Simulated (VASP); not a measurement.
# MnSO4 (Cmcm) in VASP: notebook

Runs on MnSO4. Level: PBEsol+U. Tasks: single point, relaxation of the atoms.

Everything below comes from runs of VASP 6.6.1. Logs are shortened: lines on timing, memory, paths and dates and some standing lists are left out, and cuts for length are marked.

### 1 The cell of the first run

The structure is orthorhombic, space group Cmcm (No. 63). Conventional cell: a = 5.280 Å, b = 8.117 Å, c = 6.839 Å, α = 90.00°, β = 90.00°, γ = 90.00°. Within 2.8 Å of Mn (site symmetry 2/m) lie 6 O at 2.11 to 2.24 Å. Within 2.0 Å of S (site symmetry m2m) lie 4 O at 1.47 to 1.51 Å. Within 2.0 Å of O (site symmetry m) lie 1 S at 1.51 Å. Within 2.0 Å of O (site symmetry m) lie 1 S at 1.47 Å.

### 2 Single point, PBEsol+U, collinear spin, antiferromagnetic start

Contents of INCAR:

```
PREC = Accurate
ENCUT = 520
EDIFF = 1E-6
ISMEAR = 0
SIGMA = 0.01
LREAL = Auto
LASPH = True
NELM = 150
ALGO = Normal
ISIF = 2
LWAVE = False
LCHARG = False
ISPIN = 2
MAGMOM = 4.2 4.2 4.2 4.2 -4.2 -4.2 -4.2 -4.2 0 0 0 0 0 0 0 0 0 0 0 0 0 0 0 0 0 0 0 0 0 0 0 0 0 0 0 0 0 0 0 0 0 0 0 0 0 0 0 0
LORBIT = 11
LMAXMIX = 4
LDAU = True
LDAUTYPE = 2
LDAUL = 2 -1 -1
LDAUU = 4 0 0
LDAUJ = 0 0 0
LDAUPRINT = 1
GGA = PS
NBANDS = 206
```

Contents of KPOINTS:

```
Automatic mesh
0
Gamma
  1 1 1
```

Contents of POSCAR:

```
MnSO4
1.0
    0.0000000038      8.1165369100      6.8390389400
    5.2800318500     -0.0000001875      6.8390391600
    5.2800318538      8.1165370925     -0.0000002200
Mn S O
8 8 32
Direct
    0.0000000000      0.0000000000      0.0000000000
    0.0000000000      0.0000000000      0.5000000000
    0.5000000000      0.5000000000      0.0000000000
    0.5000000000      0.5000000000      0.5000000000
    0.2500000000      0.2500000000      0.2500000000
    0.2500000000      0.2500000000      0.7500000000
    0.7500000000      0.7500000000      0.2500000000
    0.7500000000      0.7500000000      0.7500000000
    0.0511222025      0.6988778542      0.3011221458
    0.0511222025      0.6988778542      0.8011221458
    0.5511222025      0.1988778542      0.3011221458
    0.5511222025      0.1988778542      0.8011221458
    0.4488777975      0.8011221458      0.1988778542
    0.4488777975      0.8011221458      0.6988778542
    0.9488777975      0.3011221458      0.1988778542
    0.9488777975      0.3011221458      0.6988778542
    0.0101562182      0.2398438245      0.0286762599
    0.0101562182      0.2398438245      0.5286762599
    0.5101562182      0.7398438245      0.0286762599
    0.5101562182      0.7398438245      0.5286762599
    0.4898437818      0.2601561755      0.4713237401
    0.4898437818      0.2601561755      0.9713237401
    0.9898437818      0.7601561755      0.4713237401
    0.9898437818      0.7601561755      0.9713237401
    0.2213236974      0.5286762599      0.2398438245
    0.2213236974      0.5286762599      0.7398438245
    0.7213236974      0.0286762599      0.2398438245
    0.7213236974      0.0286762599      0.7398438245
    0.2786763026      0.9713237401      0.2601561755
    0.2786763026      0.9713237401      0.7601561755
    0.7786763026      0.4713237401      0.2601561755
    0.7786763026      0.4713237401      0.7601561755
    0.0882064157      0.3417624341      0.1582375659
    0.0882064157      0.3417624341      0.6582375659
    0.5882064157      0.8417624341      0.1582375659
    0.5882064157      0.8417624341      0.6582375659
    0.0917626079      0.8382064597      0.1617935403
    0.0917626079      0.8382064597      0.6617935403
    0.5917626079      0.3382064597      0.1617935403
    0.5917626079      0.3382064597      0.6617935403
    0.4117935843      0.1582375659      0.3417624341
    0.4117935843      0.1582375659      0.8417624341
    0.9117935843      0.6582375659      0.3417624341
    0.9117935843      0.6582375659      0.8417624341
    0.4082373921      0.6617935403      0.3382064597
    0.4082373921      0.6617935403      0.8382064597
    0.9082373921      0.1617935403      0.3382064597
    0.9082373921      0.1617935403      0.8382064597
```

Potentials or basis: VASP PAW PBE potentials, release 64 (Mn_pv, S, O).

Launch:

```console
> cat potpaw_PBE.64/Mn_pv/POTCAR potpaw_PBE.64/S/POTCAR potpaw_PBE.64/O/POTCAR > POTCAR
> mpirun -np 1 vasp_gam > vasp.out
```

OUTCAR:

```text
PREC = Accurate
   ENCUT = 520
   EDIFF = 1E-6
   ISMEAR = 0
   LREAL = Auto
   LASPH = True
   NELM = 150
   ISIF = 2
   ISPIN = 2
   LORBIT = 11
   GGA = PS

 ion  position               nearest neighbor table
   1  0.000  0.000  0.000-  37 2.11  48 2.11  17 2.24  24 2.24  27 2.24  30 2.24
   2  0.000  0.000  0.500-  38 2.11  47 2.11  18 2.24  23 2.24  28 2.24  29 2.24
   3  0.500  0.500  0.000-  39 2.11  46 2.11  19 2.24  22 2.24  25 2.24  32 2.24
   4  0.500  0.500  0.500-  40 2.11  45 2.11  20 2.24  21 2.24  26 2.24  31 2.24
   5  0.250  0.250  0.250-  33 2.11  41 2.11  18 2.24  22 2.24  25 2.24  29 2.24
   6  0.250  0.250  0.750-  34 2.11  42 2.11  17 2.24  21 2.24  26 2.24  30 2.24
   7  0.750  0.750  0.250-  35 2.11  43 2.11  20 2.24  24 2.24  27 2.24  31 2.24
   8  0.750  0.750  0.750-  36 2.11  44 2.11  19 2.24  23 2.24  28 2.24  32 2.24
   9  0.051  0.699  0.301-  43 1.47  37 1.47  23 1.51  25 1.51
  10  0.051  0.699  0.801-  44 1.47  38 1.47  24 1.51  26 1.51
  11  0.551  0.199  0.301-  41 1.47  39 1.47  21 1.51  27 1.51
  12  0.551  0.199  0.801-  42 1.47  40 1.47  22 1.51  28 1.51
  13  0.449  0.801  0.199-  35 1.47  45 1.47  19 1.51  29 1.51
  14  0.449  0.801  0.699-  36 1.47  46 1.47  20 1.51  30 1.51
  15  0.949  0.301  0.199-  33 1.47  47 1.47  17 1.51  31 1.51
  16  0.949  0.301  0.699-  34 1.47  48 1.47  18 1.51  32 1.51
  17  0.010  0.240  0.029-  15 1.51   6 2.24   1 2.24
[... 17 lines left out ...]
  35  0.588  0.842  0.158-  13 1.47   7 2.11
  36  0.588  0.842  0.658-  14 1.47   8 2.11
  37  0.092  0.838  0.162-   9 1.47   1 2.11
  38  0.092  0.838  0.662-  10 1.47   2 2.11
[... 8 lines left out ...]
  47  0.908  0.162  0.338-  15 1.47   2 2.11
  48  0.908  0.162  0.838-  16 1.47   1 2.11

  LATTYP: Found a face centered orthorhombic cell.
 ALAT       =    10.5600637000
 B/A-ratio  =     1.2952647549
 C/A-ratio  =     1.5372136619

  Lattice vectors:

 A1 = (   0.0000000038,   8.1165372800,  -6.8390393800)
 A2 = (   5.2800318538,   8.1165370925,  -0.0000002200)
 A3 = (   5.2800318500,   0.0000001825,  -6.8390391600)

Analysis of symmetry for initial positions (statically):
=====================================================================
 Subroutine PRICEL returns following result:

  LATTYP: Found a base centered orthorhombic cell.
 ALAT       =     5.2800318500
 B/A-ratio  =     1.5372136619
 C/A-ratio  =     1.2952647549
[... 12 lines left out ...]
 Subroutine GETGRP returns: Found  8 space group operations
 (whereof  4 operations were pure point group operations)
 out of a pool of  8 trial point group operations.

The static configuration has the point symmetry C_2h.
 The point group associated with its full space group is D_2h.

Analysis of symmetry for dynamics (positions and initial velocities):
=====================================================================
 Subroutine PRICEL returns following result:

  LATTYP: Found a base centered orthorhombic cell.
 ALAT       =     5.2800318500
 B/A-ratio  =     1.5372136619
 C/A-ratio  =     1.2952647549
[... 12 lines left out ...]
 Subroutine GETGRP returns: Found  8 space group operations
 (whereof  4 operations were pure point group operations)
 out of a pool of  8 trial point group operations.

The dynamic configuration has the point symmetry C_2h.
 The point group associated with its full space group is D_2h.

Analysis of structural, dynamic, and magnetic symmetry:
=====================================================================
 Subroutine PRICEL returns following result:

  LATTYP: Found a base centered orthorhombic cell.
 ALAT       =     5.2800318500
 B/A-ratio  =     1.5372136619
 C/A-ratio  =     1.2952647549
[... 12 lines left out ...]
 Subroutine GETGRP returns: Found  8 space group operations
 (whereof  4 operations were pure point group operations)
 out of a pool of  8 trial point group operations.

The overall configuration has the point symmetry C_2h.
 The point group associated with its full space group is D_2h.

[... 119 lines left out ...]
 LDA+U is selected, type is set to LDAUTYPE =  2
   angular momentum for each species LDAUL =     2   -1   -1
   U (eV)           for each species LDAUU =   4.0  0.0  0.0
   J (eV)           for each species LDAUJ =   0.0  0.0  0.0
   GGA     = PS    functional components
   LHFCALC =     F    Hartree Fock is set to
   AEXX    =    0.0000 exact exchange contribution
   IVDW    =     0    specifies the selected vdW correction
   LEPSILON=     F    determine dielectric tensor
   LRPA    =     F    only Hartree local field effects (RPA)
 spin polarized calculation
 Gauss-broadening in eV      SIGMA  =   0.01
  energy-cutoff  :      520.00
  volume of cell :      586.18
 maximum number of plane-waves:      7849
 NGX is ok and might be reduce to    80
   NGX = 39   NGY = 33   NGZ = 35

 number of electron     343.9999934 magnetization      -0.0000000

atom =   1  type =  1  l = 2

 onsite density matrix

spin component  1
[... 248 lines left out ...]
  o =  0.0083  v = -0.0000 -0.1422 -0.9013 -0.0000  0.4093  0.0000  0.0000  0.0000  0.0000  0.0000      0.0000  0.0000  0.0000  0.0000  0.0000  0.0000  0.0000  0.0000  0.0000  0.0000
  o =  0.0138  v = -0.0000  0.8634  0.0893  0.0000  0.4965  0.0000  0.0000  0.0000  0.0000  0.0000      0.0000  0.0000  0.0000  0.0000  0.0000  0.0000  0.0000  0.0000  0.0000  0.0000
  o =  0.0156  v = -0.9725  0.0000 -0.0000 -0.2329 -0.0000  0.0000  0.0000  0.0000  0.0000  0.0000      0.0000  0.0000  0.0000  0.0000  0.0000  0.0000  0.0000  0.0000  0.0000  0.0000
  o =  0.0527  v = -0.2329 -0.0000 -0.0000  0.9725 -0.0000  0.0000  0.0000  0.0000  0.0000  0.0000      0.0000  0.0000  0.0000  0.0000  0.0000  0.0000  0.0000  0.0000  0.0000  0.0000
  o =  0.0713  v =  0.0000  0.4840 -0.4240  0.0000 -0.7655  0.0000  0.0000  0.0000  0.0000  0.0000      0.0000  0.0000  0.0000  0.0000  0.0000  0.0000  0.0000  0.0000  0.0000  0.0000
  o =  0.9374  v =  0.0000  0.0000  0.0000  0.0000  0.0000  0.0000 -0.4201 -0.8582 -0.0000  0.2948      0.0000  0.0000  0.0000  0.0000  0.0000  0.0000  0.0000  0.0000  0.0000  0.0000
  o =  0.9440  v =  0.0000  0.0000  0.0000  0.0000  0.0000  0.0000  0.7989 -0.1957  0.0000  0.5688      0.0000  0.0000  0.0000  0.0000  0.0000  0.0000  0.0000  0.0000  0.0000  0.0000
  o =  0.9454  v =  0.0000  0.0000  0.0000  0.0000  0.0000 -0.9779  0.0000 -0.0000 -0.2093  0.0000      0.0000  0.0000  0.0000  0.0000  0.0000  0.0000  0.0000  0.0000  0.0000  0.0000
  o =  0.9736  v =  0.0000  0.0000  0.0000  0.0000  0.0000 -0.2093 -0.0000 -0.0000  0.9779 -0.0000      0.0000  0.0000  0.0000  0.0000  0.0000  0.0000  0.0000  0.0000  0.0000  0.0000
  o =  0.9792  v =  0.0000  0.0000  0.0000  0.0000  0.0000  0.0000  0.4305 -0.4745 -0.0000 -0.7678      0.0000  0.0000  0.0000  0.0000  0.0000  0.0000  0.0000  0.0000  0.0000  0.0000

 number of electron     343.9999934 magnetization       0.0000000

 Free energy of the ion-electron system (eV)
  ---------------------------------------------------
  ext. energy  EPLUGINS =         0.00000000
  ---------------------------------------------------
  free energy    TOTEN  =      -342.39611103 eV

  energy without entropy =     -342.39611103  energy(sigma->0) =     -342.39611103

 E-fermi :   2.4176     XC(G=0): -10.1047

 val. band max:        2.3425548233   @ k =   0.0000   0.0000   0.0000
 cond. band min:       6.7362126566   @ k =   0.0000   0.0000   0.0000
 fundamental gap:      4.3936578333
 Fermi energy:         2.4175562210

 spin component 1

 k-point     1 :       0.0000    0.0000    0.0000
  band No.  band energies     occupation
      1     -46.0668      1.00000
      2     -46.0668      1.00000
      3     -46.0668      1.00000
      4     -46.0668      1.00000
      5     -46.0603      1.00000
      6     -46.0603      1.00000
[... 176 lines left out ...]
    183       7.8797      0.00000
    184       7.8797      0.00000
 Fermi energy:         2.4175562210

 spin component 2

 k-point     1 :       0.0000    0.0000    0.0000
  band No.  band energies     occupation
      1     -46.0668      1.00000
      2     -46.0668      1.00000
      3     -46.0668      1.00000
      4     -46.0668      1.00000
      5     -46.0603      1.00000
      6     -46.0603      1.00000
[... 176 lines left out ...]
    183       7.8797      0.00000
    184       7.8797      0.00000
 [bands above 184 left out]

------------------------ aborting loop because EDIFF is reached ----------------------------------------

  FORCE on cell =-STRESS in cart. coord.  units (eV):
  Direction    XX          YY          ZZ          XY          YZ          ZX
  --------------------------------------------------------------------------------------
  -------------------------------------------------------------------------------------
  Total       -2.9886038     -4.3645063     -5.5063045     -0.0000000      0.0000003     -0.0000000
  in kB       -8.1685792    -11.9292544    -15.0500658     -0.0000000      0.0000007     -0.0000000
  external PRESSURE =     -11.7159665 kB  Pullay stress =       0.0000000 kB

 VOLUME and BASIS-vectors are now :
 -----------------------------------------------------------------------------
  energy-cutoff  :      520.00
  volume of cell :      586.18
      direct lattice vectors                 reciprocal lattice vectors
     0.000000004  8.116536910  6.839038940    -0.094696398  0.061602628  0.073109687
     5.280031850 -0.000000188  6.839039160     0.094696398 -0.061602624  0.073109684
     5.280031854  8.116537092 -0.000000220     0.094696398  0.061602624 -0.073109684

 POSITION                                       TOTAL-FORCE (eV/Angst)
 -----------------------------------------------------------------------------------
      0.00000      0.00000      0.00000        -0.000000     -0.000000      0.000000
      2.64002      4.05827     -0.00000        -0.000000      0.000000      0.000000
      2.64002      4.05827      6.83904        -0.000000     -0.000000      0.000000
      5.28003      8.11654      6.83904        -0.000000     -0.000000      0.000000
      2.64002      4.05827      3.41952        -0.000000      0.000000      0.000000
      5.28003      8.11654      3.41952        -0.000000      0.000000      0.000000
[... 40 lines left out ...]
      2.64002     10.11681      7.31798        -0.000000     -0.036321      0.112426
      5.28003     14.17508      7.31798        -0.000000     -0.036321      0.112426
 -----------------------------------------------------------------------------------
    total drift:                               -0.000000      0.000000      0.000000

  FREE ENERGIE OF THE ION-ELECTRON SYSTEM (eV)
  ---------------------------------------------------
  free  energy   TOTEN  =      -342.3961110322 eV

  energy  without entropy=     -342.3961110322  energy(sigma->0) =     -342.39611103

 total charge

# of ion       s       p       d       tot
------------------------------------------
    1        0.166   6.148   4.923  11.236
    2        0.166   6.148   4.923  11.236
    3        0.166   6.148   4.923  11.236
    4        0.166   6.148   4.923  11.236
    5        0.166   6.148   4.923  11.236
    6        0.166   6.148   4.923  11.236
[... 40 lines left out ...]
   47        1.575   3.587   0.000   5.161
   48        1.575   3.587   0.000   5.161
--------------------------------------------------
tot         61.350 181.830  39.384 282.564

 magnetization (x)

# of ion       s       p       d       tot
------------------------------------------
    1        0.022   0.020   4.608   4.650
    2        0.022   0.020   4.608   4.650
    3        0.022   0.020   4.608   4.650
    4        0.022   0.020   4.608   4.650
    5       -0.022  -0.020  -4.608  -4.650
    6       -0.022  -0.020  -4.608  -4.650
[... 40 lines left out ...]
   47        0.003   0.004   0.000   0.007
   48        0.003   0.004   0.000   0.007
--------------------------------------------------
tot         -0.000   0.000  -0.000  -0.000
```

Wall time 8.6 min (1 thread of Intel Xeon Platinum 8375C at 2.90GHz (Ice Lake), shared host); peak memory 1 GiB.

Results:

- Free energy: -342.3961 eV
- Pressure: -1.2 GPa
- Largest force: 0.118 eV/Å
- Band gap on the k mesh: 4.39 eV
- Net moment: 0.00 μB per cell
- Site moments: Mn +4.65, -4.65 (each value once); S +0.00; O +0.00, -0.01, +0.01 (each value once) μB
- Valence electrons inside the program's atomic spheres: Mn 11.24; S 3.49; O 5.14, 5.16 (each value once)

Forces in eV/Å, atoms in the order of the input:
```
Mn   0.000  0.000  0.000
Mn   0.000  0.000  0.000
Mn   0.000  0.000  0.000
Mn   0.000  0.000  0.000
Mn   0.000  0.000  0.000
Mn   0.000  0.000  0.000
Mn   0.000  0.000  0.000
Mn   0.000  0.000  0.000
S    0.000 -0.034  0.000
S    0.000 -0.034  0.000
S    0.000 -0.034  0.000
S    0.000 -0.034  0.000
S    0.000  0.034  0.000
S    0.000  0.034  0.000
S    0.000  0.034  0.000
S    0.000  0.034  0.000
O    0.030  0.061  0.000
O    0.030  0.061  0.000
O    0.030  0.061  0.000
O    0.030  0.061  0.000
O   -0.030 -0.061  0.000
O   -0.030 -0.061  0.000
O   -0.030 -0.061  0.000
O   -0.030 -0.061  0.000
O    0.030 -0.061  0.000
O    0.030 -0.061  0.000
O    0.030 -0.061  0.000
O    0.030 -0.061  0.000
O   -0.030  0.061  0.000
O   -0.030  0.061  0.000
O   -0.030  0.061  0.000
O   -0.030  0.061  0.000
O    0.000 -0.036 -0.112
O    0.000 -0.036 -0.112
O    0.000 -0.036 -0.112
O    0.000 -0.036 -0.112
O    0.000  0.036 -0.112
O    0.000  0.036 -0.112
O    0.000  0.036 -0.112
O    0.000  0.036 -0.112
O    0.000  0.036  0.112
O    0.000  0.036  0.112
O    0.000  0.036  0.112
O    0.000  0.036  0.112
O    0.000 -0.036  0.112
O    0.000 -0.036  0.112
O    0.000 -0.036  0.112
O    0.000 -0.036  0.112
```

Levels at points of the mesh, in eV from the valence-band top:
Spin up:
| k point | band 168 | band 169 | band 170 | band 171 | band 172 | band 173 | band 174 | band 175 | band 176 | band 177 |
| --- | --- | --- | --- | --- | --- | --- | --- | --- | --- | --- |
| (0.00, 0.00, 0.00) | -0.25 | -0.12 | -0.02 | -0.02 | 0.00 | 4.39 | 5.01 | 5.20 | 5.32 | 5.32 |
Spin down:
```tsv
k point	band 168	band 169	band 170	band 171	band 172	band 173	band 174	band 175	band 176	band 177
(0.00, 0.00, 0.00)	-0.25	-0.12	-0.02	-0.02	0.00	4.39	5.01	5.20	5.32	5.32
```

Eigenvalues of the final occupation matrices:
```csv
site,spin,trace,eigenvalues
site 1 d,1,4.78,0.94 0.94 0.95 0.97 0.98
site 1 d,2,0.16,0.01 0.01 0.02 0.05 0.07
site 2 d,1,4.78,0.94 0.94 0.95 0.97 0.98
site 2 d,2,0.16,0.01 0.01 0.02 0.05 0.07
site 3 d,1,4.78,0.94 0.94 0.95 0.97 0.98
site 3 d,2,0.16,0.01 0.01 0.02 0.05 0.07
site 4 d,1,4.78,0.94 0.94 0.95 0.97 0.98
site 4 d,2,0.16,0.01 0.01 0.02 0.05 0.07
site 5 d,1,0.16,0.01 0.01 0.02 0.05 0.07
site 5 d,2,4.78,0.94 0.94 0.95 0.97 0.98
site 6 d,1,0.16,0.01 0.01 0.02 0.05 0.07
site 6 d,2,4.78,0.94 0.94 0.95 0.97 0.98
```

Caveat: the k points lie up to 0.85 Å⁻¹ apart; the PAW data sets were made with another functional, which shifts forces and pressure a little. A k mesh can miss the band edges.

[end of part 1 of 2]
